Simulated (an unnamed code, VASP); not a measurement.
# Cross-check of Ta2Al (P4_2/mnm) between VASP and the unnamed code, part 3 of 3

Wanted: the spread between two codes on one cell, functional and k mesh. Of the first pair: The structure shown is the start of the unnamed-code relaxation below; VASP solves that cell, so the two are compared at the walk's first step.

VASP 6.6.1 and the unnamed code.

So far. Step 3 (VASP: single point, PBEsol, start cell, pair 1): The run ends at a pressure of -2.96 GPa, with forces up to 0.075 eV/Å.

## 6. VASP: single point, PBEsol, relaxed cell, pair 2

Level of this step: PBEsol; plane waves and PAW (Ta_pv, Al) (VASP).

The same cell, functional, mesh and smearing now go to VASP, with its own data sets.

Contents of INCAR:

```
SYSTEM = Ta2Al
PREC = Accurate
ENCUT = 500
EDIFF = 1E-06
NELM = 120
ISMEAR = -1
SIGMA = 0.05
LREAL = .FALSE.
ALGO = Normal
GGA = PS
NBANDS = 148
LASPH = .TRUE.
LORBIT = 11
LWAVE = .FALSE.
LCHARG = .FALSE.
ISIF = 2
GGA_COMPAT = .FALSE.
KPAR = 4
```

Contents of POSCAR:

```
Ta2Al
1.0
    9.8517066465      0.0000000000      0.0000000000
    0.0000000000      9.8517066465      0.0000000000
    0.0000000000      0.0000000000      5.1629276549
Ta Al
20 10
Direct
    0.1024858101      0.8975141899      0.5000000000
    0.8975141899      0.1024858101      0.5000000000
    0.3975141899      0.3975141899      0.0000000000
    0.6024858101      0.6024858101      0.0000000000
    0.3708680263      0.9642577837      0.5000000000
    0.6291319737      0.0357422163      0.5000000000
    0.1291319737      0.4642577837      0.0000000000
    0.8708680263      0.5357422163      0.0000000000
    0.9642577837      0.3708680263      0.5000000000
    0.0357422163      0.6291319737      0.5000000000
    0.4642577837      0.1291319737      0.0000000000
    0.5357422163      0.8708680263      0.0000000000
    0.3185194316      0.6814805684      0.2481321503
    0.6814805684      0.3185194316      0.2481321503
    0.1814805684      0.1814805684      0.7481321503
    0.8185194316      0.8185194316      0.7481321503
    0.6814805684      0.3185194316      0.7518678497
    0.3185194316      0.6814805684      0.7518678497
    0.8185194316      0.8185194316      0.2518678497
    0.1814805684      0.1814805684      0.2518678497
    0.5000000000      0.5000000000      0.5000000000
    0.0000000000      0.0000000000      0.0000000000
    0.4335653559      0.2373091704      0.5000000000
    0.5664346441      0.7626908296      0.5000000000
    0.0664346441      0.7373091704      0.0000000000
    0.9335653559      0.2626908296      0.0000000000
    0.2373091704      0.4335653559      0.5000000000
    0.7626908296      0.5664346441      0.5000000000
    0.7373091704      0.0664346441      0.0000000000
    0.2626908296      0.9335653559      0.0000000000
```

Contents of KPOINTS:

```
Automatic mesh
0
Gamma
4 4 8
0 0 0
```

The projector-augmented-wave data sets are Ta_pv and Al (PBE family, release 64).

Command:

```sh
$ mpirun -np 4 vasp_std
```

The log of the run:

```text
[banner, memory and clock lines left out]
running    4 mpi-ranks, on    1 nodes
[...]
[... a notice as in an earlier step ...]

 [... a notice as in an earlier step ...]

 LDA part: xc-table for (Slater+PW92), standard interpolation
 POSCAR, INCAR and KPOINTS ok, starting setup
[...]
entering main loop
       N       E                     dE             d eps       ncg     rms          rms(c)
DAV:   1     0.241416874242E+04    0.24142E+04   -0.12908E+05  9016   0.163E+03
DAV:   2    -0.163814772404E+03   -0.25780E+04   -0.25101E+04  9700   0.484E+02
DAV:   3    -0.307243330990E+03   -0.14343E+03   -0.13574E+03 11056   0.963E+01
DAV:   4    -0.313057787948E+03   -0.58145E+01   -0.56231E+01 10424   0.160E+01
[...]
DAV:  15    -0.299314080101E+03    0.40198E-05   -0.29301E-05 11344   0.213E-02    0.875E-03
DAV:  16    -0.299314078779E+03    0.13214E-05   -0.22480E-06  6376   0.509E-03    0.314E-03
DAV:  17    -0.299314078726E+03    0.52831E-07   -0.38070E-07  5488   0.168E-03
   1 F= -.29931408E+03 E0= -.29924474E+03  d E =-.138672E+00
```

From OUTCAR (step 6):

```text
  Total        0.5210134      0.5210134      0.7212961      0.0000000      0.0000000      0.0000000
  in kB        1.6658676      1.6658676      2.3062436      0.0000000      0.0000000      0.0000000
  external PRESSURE =       1.8793263 kB  Pullay stress =       0.0000000 kB

 POSITION                                       TOTAL-FORCE (eV/Angst)
 -----------------------------------------------------------------------------------
      1.00966      8.84205      2.58146        -0.003891      0.003891      0.000000
      8.84205      1.00966      2.58146         0.003891     -0.003891      0.000000
      3.91619      3.91619      0.00000         0.003891      0.003891      0.000000
      5.93551      5.93551      0.00000        -0.003891     -0.003891      0.000000
      3.65368      9.49958      2.58146        -0.005985     -0.001116      0.000000
      6.19802      0.35212      2.58146         0.005985      0.001116      0.000000
      1.27217      4.57373      0.00000         0.005985     -0.001116      0.000000
      8.57954      5.27798      0.00000        -0.005985      0.001116      0.000000
      9.49958      3.65368      2.58146        -0.001116     -0.005985      0.000000
      0.35212      6.19802      2.58146         0.001116      0.005985      0.000000
      4.57373      1.27217      0.00000        -0.001116      0.005985      0.000000
      5.27798      8.57954      0.00000         0.001116     -0.005985      0.000000
      3.13796      6.71375      1.28109        -0.000908      0.000908      0.003367
      6.71375      3.13796      1.28109         0.000908     -0.000908      0.003367
[...]
-----------------------------------------------------------------------------------
    total drift:                                0.000000      0.000000      0.000000

  FREE ENERGIE OF THE ION-ELECTRON SYSTEM (eV)
  ---------------------------------------------------
  free  energy   TOTEN  =      -299.3140787263 eV

  energy  without entropy=     -299.1754067544  energy(sigma->0) =     -299.24474274

[... 2 further parts left out ...]
[key lines of the parts left out:]
E-fermi :   6.5144
```

The run ends at a pressure of 0.19 GPa, with forces up to 0.0093 eV/Å.

## 7. Side by side

What differs besides the data sets and the points named for the pairs above, as far as they apply: the data sets hold 290 valence electrons in the unnamed code (on its PAW soft_1 files) and 250 in VASP; the cutoff is 420 eV in the unnamed code and 500 eV in VASP; the unnamed code's pressure holds a Pulay correction, VASP's none. Total energies have different zeros and are not compared.

Compared:

```csv
quantity,unnamed code,VASP,difference
pressure (GPa),0.00,0.19,-0.18
```

The largest component of a force difference here is 7 meV/Å.

## 8. Summary of results

- r.m.s. force difference (single point, PBEsol, start cell, pair 1): 3.3 meV/Å
- difference in pressure (single point, PBEsol, relaxed cell, pair 2): -0.18 GPa

What this shows: The r.m.s. force difference is 3.3 meV/Å (single point, PBEsol, start cell, pair 1), within the 12 meV/Å picked in this series as the mark of a large difference. The data sets hold unlike numbers of valence electrons (290 in the unnamed code and 250 in VASP), so part of the differences may come from the potentials. Such differences can come from data sets, numerical settings and the points named under the comparisons, not from the functional's error against experiment.

[Lines on the potential files, build, host, timing and source positions are cut from VASP's logs without a mark.]

[Logs are printed without paths, hosts, clocks, repeated set-up lines and the standing remarks that a program may print on its own settings, such as how far it seeks lower states.]

[Hosts, paths, dates, database ids (printed as entryN), source tags and the programs' standing remarks are cut or masked in the printed files.]

[VASP runs that did not converge can be left out without a line of their own.]
